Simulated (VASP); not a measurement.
# ZrCd in VASP: notebook

The runs below take ZrCd through single point, with PBEsol.

Everything below comes from runs of VASP 6.6.1. Logs are shortened: lines on timing, memory, paths and dates and some standing lists are left out, and cuts for length are marked.

## Step 1: The cell of the first run

It takes space group P4mm (No. 99, tetragonal). Conventional cell: a = 3.103 Å, b = 3.103 Å, c = 9.073 Å, α = 90.00°, β = 90.00°, γ = 90.00°. Within 4.1 Å of Zr (site symmetry 4mm) lie 8 Zr at 3.10 to 3.17 Å and 4 Cd at 3.17 Å. Within 4.1 Å of Zr (site symmetry 4mm) lie 8 Zr at 3.10 to 3.17 Å and 4 Cd at 3.19 Å. Cd (site symmetry 4mm) has 8 Cd at 3.09 to 3.10 Å and 4 Zr at 3.19 Å within 4.1 Å. Cd (site symmetry 4mm) has 8 Cd at 3.09 to 3.10 Å and 4 Zr at 3.17 Å within 4.1 Å.

## Step 2: Single point, PBEsol

Input file INCAR:

```
SYSTEM = ZrCd
ALGO     = Normal         ! electronic algorithm
EDIFF    = 1E-6           ! SCF threshold, eV
ENCUT    = 500            ! plane-wave cutoff, eV
GGA      = PS             ! functional
GGA_COMPAT= .FALSE.      
ISIF     = 2              ! what is computed and relaxed
ISMEAR   = -1             ! smearing method
LASPH    = .TRUE.         ! aspherical terms in the spheres
LCHARG   = .TRUE.         ! write CHGCAR
LELF     = .TRUE.         ! ELF
LREAL    = .FALSE.        ! projectors in reciprocal space
LVHAR    = .TRUE.       
LWAVE    = .FALSE.        ! write WAVECAR
NBANDS   = 32             ! bands
NELM     = 120            ! most SCF steps
PREC     = Accurate       ! precision mode
SIGMA    = 0.1            ! smearing width, eV
```

Input file KPOINTS:

```
k-points
0
G
  7 7 3
  0 0 0
```

Input file POSCAR:

```
ZrCd
1.0
    3.1028463800      0.0000000000      0.0000000000
    0.0000000000      3.1028463800      0.0000000000
    0.0000000000      0.0000000000      9.0733163500
Zr Cd
2 2
Direct
    0.0000000000      0.5000000000      0.8735441500
    0.5000000000      0.0000000000      0.1264558500
    0.0000000000      0.5000000000      0.3811658300
    0.5000000000      0.0000000000      0.6210384357
```

Potentials or basis: VASP PAW PBE potentials, release 64 (Zr_sv, Cd).

Run with:

```
cat potpaw_PBE.64/Zr_sv/POTCAR potpaw_PBE.64/Cd/POTCAR > POTCAR
mpirun -np 1 vasp_std > vasp.out
```

OUTCAR:

```text
SYSTEM = ZrCd
   EDIFF = 1E-6
   ENCUT = 500
   GGA = PS
   ISIF = 2
   ISMEAR = -1
   LASPH = .TRUE.
   LREAL = .FALSE.
   NELM = 120
   PREC = Accurate

 ion  position               nearest neighbor table
   1  0.000  0.500  0.874-   4 3.17   4 3.17   4 3.17   4 3.17   2 3.17   2 3.17   2 3.17   2 3.17

   2  0.500  0.000  0.126-   1 3.17   1 3.17   1 3.17   1 3.17   3 3.19   3 3.19   3 3.19   3 3.19

   3  0.000  0.500  0.381-   4 3.09   4 3.09   4 3.09   4 3.09   2 3.19   2 3.19   2 3.19   2 3.19

   4  0.500  0.000  0.621-   3 3.09   3 3.09   3 3.09   3 3.09   1 3.17   1 3.17   1 3.17   1 3.17

  LATTYP: Found a simple tetragonal cell.
 ALAT       =     3.1028463800
 C/A-ratio  =     2.9241912872

  Lattice vectors:

 A1 = (   3.1028463800,   0.0000000000,   0.0000000000)
 A2 = (   0.0000000000,   3.1028463800,   0.0000000000)
 A3 = (   0.0000000000,   0.0000000000,   9.0733163500)

Analysis of symmetry for initial positions (statically):
=====================================================================
 Subroutine PRICEL returns:
 Original cell was already a primitive cell.

 Routine SETGRP: Setting up the symmetry group for a
 simple tetragonal supercell.

 Subroutine GETGRP returns: Found  8 space group operations
 (whereof  4 operations were pure point group operations)
 out of a pool of 16 trial point group operations.

The static configuration has the point symmetry C_2v.
 The point group associated with its full space group is C_4v.

Analysis of symmetry for dynamics (positions and initial velocities):
=====================================================================
 Subroutine PRICEL returns:
 Original cell was already a primitive cell.

 Routine SETGRP: Setting up the symmetry group for a
 simple tetragonal supercell.

 Subroutine GETGRP returns: Found  8 space group operations
 (whereof  4 operations were pure point group operations)
 out of a pool of 16 trial point group operations.

The dynamic configuration has the point symmetry C_2v.
 The point group associated with its full space group is C_4v.

 Subroutine INISYM returns: Found  8 space group operations
 (whereof  4 operations are pure point group operations),
 and found     1 'primitive' translations

----------------------------------------------------------------------------------------

                                     Primitive cell

  volume of cell :      87.3548

  direct lattice vectors                    reciprocal lattice vectors
     3.102846380  0.000000000  0.000000000     0.322284727  0.000000000  0.000000000
     0.000000000  3.102846380  0.000000000     0.000000000  0.322284727  0.000000000
     0.000000000  0.000000000  9.073316350     0.000000000  0.000000000  0.110213285

  length of vectors
     3.102846380  3.102846380  9.073316350     0.322284727  0.322284727  0.110213285

  position of ions in fractional coordinates (direct lattice)
     0.000000000  0.500000000  0.873544150
     0.500000000  0.000000000  0.126455850
     0.000000000  0.500000000  0.381165830
     0.500000000  0.000000000  0.621038436

  ion indices of the primitive-cell ions
   primitive index   ion index
                 1           1
                 2           2
                 3           3
                 4           4

----------------------------------------------------------------------------------------

 KPOINTS: k-points

Automatic generation of k-mesh.
 Grid dimensions read from file:
 generate k-points for:    7    7    3

 Generating k-lattice:

  Cartesian coordinates                     Fractional coordinates (reciprocal lattice)
     0.046040675  0.000000000  0.000000000     0.142857143  0.000000000  0.000000000
     0.000000000  0.046040675  0.000000000     0.000000000  0.142857143  0.000000000
     0.000000000  0.000000000  0.036737762     0.000000000  0.000000000  0.333333333

  Length of vectors
     0.046040675  0.046040675  0.036737762

  Shift w.r.t. Gamma in fractional coordinates (k-lattice)
     0.000000000  0.000000000  0.000000000

 Subroutine IBZKPT returns following result:
 ===========================================

 Found     20 irreducible k-points:

 Following reciprocal coordinates:
            Coordinates               Weight
  0.000000  0.000000  0.000000      1.000000
  0.142857  0.000000  0.000000      4.000000
  0.285714  0.000000  0.000000      4.000000
  0.428571  0.000000  0.000000      4.000000
  0.142857  0.142857  0.000000      4.000000
  0.285714  0.142857  0.000000      8.000000
[... 12 lines left out ...]
  0.428571  0.285714  0.333333     16.000000
  0.428571  0.428571  0.333333      8.000000
   k-points           NKPTS =     20   k-points in BZ     NKDIM =     20   number of bands    NBANDS=     32
   number of dos      NEDOS =    301   number of ions     NIONS =      4
   total plane-waves  NPLWV =  40320
   dimension x,y,z NGX =    24 NGY =   24 NGZ =   70
   dimension x,y,z NGXF=    48 NGYF=   48 NGZF=  140
   ions per type =               2   2
   NGX,Y,Z   is equivalent  to a cutoff of  12.86, 12.86, 12.83 a.u.
   NGXF,Y,Z  is equivalent  to a cutoff of  25.72, 25.72, 25.65 a.u.
 SYSTEM =  ZrCd
   PREC   = accura    normal or accurate (medium, high low for compatibility)
   ISTART =      0    job   : 0-new  1-cont  2-samecut
   ICHARG =      2    charge: 1-file 2-atom 10-const
   ISPIN  =      1    spin polarized calculation?
   LNONCOLLINEAR =      F non collinear calculations
   LSORBIT =      F    spin-orbit coupling
   LASPH  =      T    aspherical Exc in radial PAW
   ENCUT  =  500.0 eV  36.75 Ry    6.06 a.u.   5.66  5.66 16.54*2*pi/ulx,y,z
   NELM   =    120;   NELMIN=  2; NELMDL= -5     # of ELM steps
   EDIFF  = 0.1E-05   stopping-criterion for ELM
   LREAL  =      F    real-space projection
   EDIFFG = 0.1E-04   stopping-criterion for IOM
   NSW    =      0    number of steps for IOM
   IBRION =     -1    ionic relax: 0-MD 1-quasi-New 2-CG
   NFREE  =      0    steps in history (QN), initial steepest desc. (CG)
   ISIF   =      2    stress and relaxation
   ISYM   =      2    0-nonsym 1-usesym 2-fastsym
   POTIM  = 0.5000    time-step for ionic-motion
   TEBEG  =    0.0;   TEEND  =   0.0 temperature during run
   PSTRESS=    0.0 pullay stress
   NELECT =      48.0000    total number of electrons
   NUPDOWN=      -1.0000    fix difference up-down
   EMIN   =  10.00;   EMAX   =-10.00  energy-range for DOS
   EFERMI =   0.00;   METHOD = LEGACY
   ISMEAR =    -1;   SIGMA  =   0.10  broadening in eV -4-tet -1-fermi 0-gaus
   EFERMI_NEDOS =   21; number of points for ismear=-14 and -15
   IALGO  =     38    algorithm
   IMIX   =      4    mixing-type and parameters
     AMIX     =   0.40;   BMIX     =  1.00
     AMIX_MAG =   1.60;   BMIX_MAG =  1.00
  volume/ion in A,a.u.               =      21.84       147.37
  Fermi-wavevector in a.u.,A,eV,Ry     =   1.340890  2.533914 24.463072  1.797985
  Thomas-Fermi vector in A             =   2.469167
   LORBIT       =      0    0 simple, 1 ext, 2 COOP (PROOUT), +10 PAW based schemes
   GGA     = PS    functional components
   LHFCALC =     F    Hartree Fock is set to
   AEXX    =    0.0000 exact exchange contribution
   IVDW    =     0    specifies the selected vdW correction
   LEPSILON=     F    determine dielectric tensor
   LRPA    =     F    only Hartree local field effects (RPA)
 non-spin polarized calculation
  energy-cutoff  :      500.00
  volume of cell :       87.35
 maximum number of plane-waves:      2237
 NGX is ok and might be reduce to    24
   NGX = 11   NGY = 11   NGZ = 33

 number of electron      47.9999998 magnetization

 Free energy of the ion-electron system (eV)
  ---------------------------------------------------
  ext. energy  EPLUGINS =         0.00000000
  ---------------------------------------------------
  free energy    TOTEN  =       -21.17593881 eV

  energy without entropy =      -21.07286556  energy(sigma->0) =      -21.12440218

 E-fermi :   6.0104     XC(G=0): -11.3501

 val. band max:        5.9911966197   @ k =   0.4286   0.4286   0.0000
 cond. band min:       6.0125197504   @ k =   0.4286   0.1429   0.3333
 fundamental gap:      0.0213231307
 Fermi energy:         6.0103654323

 k-point     1 :       0.0000    0.0000    0.0000
  band No.  band energies     occupation
      1     -42.6642      2.00000
      2     -42.5616      2.00000
      3     -20.9717      2.00000
      4     -20.4627      2.00000
      5     -20.3998      2.00000
      6     -20.3998      2.00000
[... 24 lines left out ...]
     31      10.2259      0.00000
     32      11.0154      0.00000

 k-point     2 :       0.1429    0.0000    0.0000
  band No.  band energies     occupation
      1     -42.6463      2.00000
      2     -42.5536      2.00000
      3     -20.9467      2.00000
      4     -20.5984      2.00000
      5     -20.3997      2.00000
      6     -20.3798      2.00000
[... 24 lines left out ...]
     31      10.5201      0.00000
     32      10.7509      0.00000

 k-point     3 :       0.2857    0.0000    0.0000
  band No.  band energies     occupation
      1     -42.6031      2.00000
      2     -42.5383      2.00000
      3     -20.9388      2.00000
      4     -20.8746      2.00000
      5     -20.5830      2.00000
      6     -20.4289      2.00000
[... 24 lines left out ...]
     31       9.6683      0.00000
     32      10.5429      0.00000

 k-point     4 :       0.4286    0.0000    0.0000
  band No.  band energies     occupation
      1     -42.5591      2.00000
      2     -42.5349      2.00000
      3     -21.0778      2.00000
      4     -21.0682      2.00000
      5     -20.5829      2.00000
      6     -20.4947      2.00000
[... 24 lines left out ...]
     31       9.8271      0.00000
     32      10.2722      0.00000

 k-point     5 :       0.1429    0.1429    0.0000
  band No.  band energies     occupation
      1     -42.6290      2.00000
      2     -42.5451      2.00000
      3     -20.9212      2.00000
      4     -20.6030      2.00000
      5     -20.5287      2.00000
      6     -20.3767      2.00000
[... 444 lines left out ...]
     31      10.4592      0.00000
     32      10.7351      0.00000

 k-point    18 :       0.2857    0.2857    0.3333
  band No.  band energies     occupation
      1     -42.5497      2.00000
      2     -42.5086      2.00000
      3     -20.8883      2.00000
      4     -20.8081      2.00000
      5     -20.7462      2.00000
      6     -20.5907      2.00000
[... 24 lines left out ...]
     31       9.7889      0.00000
     32      10.4356      0.00000

 k-point    19 :       0.4286    0.2857    0.3333
  band No.  band energies     occupation
      1     -42.5140      2.00000
      2     -42.4977      2.00000
      3     -20.9986      2.00000
      4     -20.9944      2.00000
      5     -20.6796      2.00000
      6     -20.6156      2.00000
[... 24 lines left out ...]
     31      10.5006      0.00000
     32      11.3188      0.00000

 k-point    20 :       0.4286    0.4286    0.3333
  band No.  band energies     occupation
      1     -42.4874      2.00000
      2     -42.4783      2.00000
      3     -21.0273      2.00000
      4     -21.0228      2.00000
      5     -20.7761      2.00000
      6     -20.7453      2.00000
[... 24 lines left out ...]
     31      10.1827      0.00000
     32      10.4212      0.00000

------------------------ aborting loop because EDIFF is reached ----------------------------------------

  FORCE on cell =-STRESS in cart. coord.  units (eV):
  Direction    XX          YY          ZZ          XY          YZ          ZX
  --------------------------------------------------------------------------------------
  -------------------------------------------------------------------------------------
  Total       -1.3522192     -1.3522192     -1.7108112      0.0000000      0.0000000      0.0000000
  in kB      -24.8011080    -24.8011080    -31.3780583      0.0000000      0.0000000      0.0000000
  external PRESSURE =     -26.9934248 kB  Pullay stress =       0.0000000 kB

 VOLUME and BASIS-vectors are now :
 -----------------------------------------------------------------------------
  energy-cutoff  :      500.00
  volume of cell :       87.35
      direct lattice vectors                 reciprocal lattice vectors
     3.102846380  0.000000000  0.000000000     0.322284727  0.000000000  0.000000000
     0.000000000  3.102846380  0.000000000     0.000000000  0.322284727  0.000000000
     0.000000000  0.000000000  9.073316350     0.000000000  0.000000000  0.110213285

 POSITION                                       TOTAL-FORCE (eV/Angst)
 -----------------------------------------------------------------------------------
      0.00000      1.55142      7.92594         0.000000      0.000000      0.113998
      1.55142      0.00000      1.14737         0.000000      0.000000     -0.060184
      0.00000      1.55142      3.45844         0.000000      0.000000     -0.036057
      1.55142      0.00000      5.63488         0.000000      0.000000     -0.017757
 -----------------------------------------------------------------------------------
    total drift:                                0.000000      0.000000     -0.000058

  FREE ENERGIE OF THE ION-ELECTRON SYSTEM (eV)
  ---------------------------------------------------
  free  energy   TOTEN  =       -21.1759388091 eV

  energy  without entropy=      -21.0728655591  energy(sigma->0) =      -21.12440218
```

Run time: 64 s. Hardware: 1 thread of Intel Xeon (Emerald Rapids), shared host; peak memory 0.21 GiB.

Results:

| Item | Value |
| --- | --- |
| Free energy | -21.1759 eV |
| Pressure | -2.7 GPa |
| Largest force | 0.114 eV/Å |
| Band gap on the k mesh | zero (bands 24 and 25 overlap by 0.30 eV) |

Forces in eV/Å, atoms in the order of the input:
```
Zr   0.000  0.000  0.114
Zr   0.000  0.000 -0.060
Cd   0.000  0.000 -0.036
Cd   0.000  0.000 -0.018
```

Levels at points of the mesh, in eV from the Fermi level:
```tsv
k point	band 22	band 23	band 24	band 25	band 26	band 27
(0.00, 0.00, 0.00)	-2.02	-1.69	-0.30	0.73	1.87	1.92
```

Caveat: the PAW data sets were made with another functional, which shifts forces and pressure a little.

## Step 3: Single point, PBEsol

Input file INCAR:

```
PREC = Accurate
ENCUT = 500
EDIFF = 1E-6
ISMEAR = -1
SIGMA = 0.1
LREAL = False
LASPH = True
NELM = 120
ALGO = Normal
ISIF = 2
LWAVE = False
LCHARG = True
GGA = PS
LELF = True
LVHAR = True
NBANDS = 32
GGA_COMPAT = False
```

Input file KPOINTS:

```
regular mesh
0
Gamma
  7 7 3
```

Changes to POSCAR since step 2:

```diff
@@ -11,2 +11,2 @@
     0.0000000000      0.5000000000      0.3811658300
-    0.5000000000      0.0000000000      0.6210384357
+    0.5000000000      0.0000000000      0.6177320372
```

Potentials or basis: VASP PAW PBE potentials, release 64 (Zr_sv, Cd).

Run with:

```
cat potpaw_PBE.64/Zr_sv/POTCAR potpaw_PBE.64/Cd/POTCAR > POTCAR
mpirun -np 1 vasp_std > vasp.out
```

It took 89 s on 1 thread of Intel Xeon 8481C, shared host; peak memory 0.21 GiB.

Results (log left out):

* Free energy: -21.1745 eV
* Pressure: -2.8 GPa
* Largest force: 0.112 eV/Å
* Band gap on the k mesh: zero (bands 24 and 25 overlap by 0.31 eV)

Forces on the atoms (eV/Å):
```
Zr   0.000  0.000  0.055
Zr   0.000  0.000 -0.081
Cd   0.000  0.000 -0.086
Cd   0.000  0.000  0.112
```

Stress tensor (GPa, compression positive):
```
-2.53  0.00  0.00
 0.00 -2.53  0.00
 0.00  0.00 -3.25
```

Levels at points of the mesh, in eV from the Fermi level:
```tsv
k point	band 22	band 23	band 24	band 25	band 26	band 27
(0.00, 0.00, 0.00)	-2.02	-1.69	-0.30	0.72	1.88	1.93
```

Caveat: the PAW data sets were made with another functional, which shifts forces and pressure a little.

## Step 4: Single point, PBEsol

Input file INCAR:

```
SYSTEM = ZrCd
  PREC = Accurate
  ENCUT = 500
  EDIFF = 1E-6
  ISMEAR = -1
  SIGMA = 0.1
  LREAL = .FALSE.
  LASPH = .TRUE.
  NELM = 120
  ALGO = Normal
  ISIF = 2
  LWAVE = .FALSE.
  LCHARG = .FALSE.
  GGA = PS
  NBANDS = 32
  GGA_COMPAT = .FALSE.
```

Input file KPOINTS:

```
regular mesh
0
G
  7 7 3
  0 0 0
```

Changes to POSCAR since step 3:

```diff
@@ -11,2 +11,2 @@
     0.0000000000      0.5000000000      0.3811658300
-    0.5000000000      0.0000000000      0.6177320372
+    0.5000000000      0.0000000000      0.6188341700
```

Run with:

```
cat potpaw_PBE.64/Zr_sv/POTCAR potpaw_PBE.64/Cd/POTCAR > POTCAR
mpirun -np 1 vasp_std > vasp.out
```

It took 80 s on 1 thread of Intel Xeon (Emerald Rapids), shared host; peak memory 0.21 GiB.

It converged, with:

* Free energy: -21.1754 eV
* Pressure: -2.7 GPa
* Largest force: 0.074 eV/Å
* Band gap on the k mesh: zero (bands 24 and 25 overlap by 0.31 eV)

Forces in eV/Å, atoms in the order of the input:
```
Zr   0.000  0.000  0.074
Zr   0.000  0.000 -0.074
Cd   0.000  0.000 -0.069
Cd   0.000  0.000  0.069
```

Stress tensor (GPa, compression positive):
```
-2.51  0.00  0.00
 0.00 -2.51  0.00
 0.00  0.00 -3.21
```

Levels at points of the mesh, in eV from the Fermi level:
```csv
k point,band 22,band 23,band 24,band 25,band 26,band 27
"(0.00, 0.00, 0.00)",-2.02,-1.69,-0.30,0.72,1.88,1.93
```

Caveat: the PAW data sets were made with another functional, which shifts forces and pressure a little.

## Step 5: Summary

```tsv
cell	gap on the mesh (eV)	pressure (GPa)	largest force (eV/Å)
as given, atomic positions A	none	-2.7	0.11
as given, atomic positions B	none	-2.8	0.11
as given, atomic positions C	none	-2.7	0.07
```

Alike in all rows: task single point; level PBEsol; potentials or basis VASP PAW PBE potentials, release 64 (Zr_sv, Cd); no spin polarisation; k mesh 7 × 7 × 3; cutoff (eV) 500; smearing fermi-dirac 0.1 eV.

Caveats: the PAW data sets were made with another functional, which shifts forces and pressure a little.

Absolute energies hang on the potentials; compare differences alone.

The gap in the log of VASP goes by the Fermi energy; the results here count the filled bands.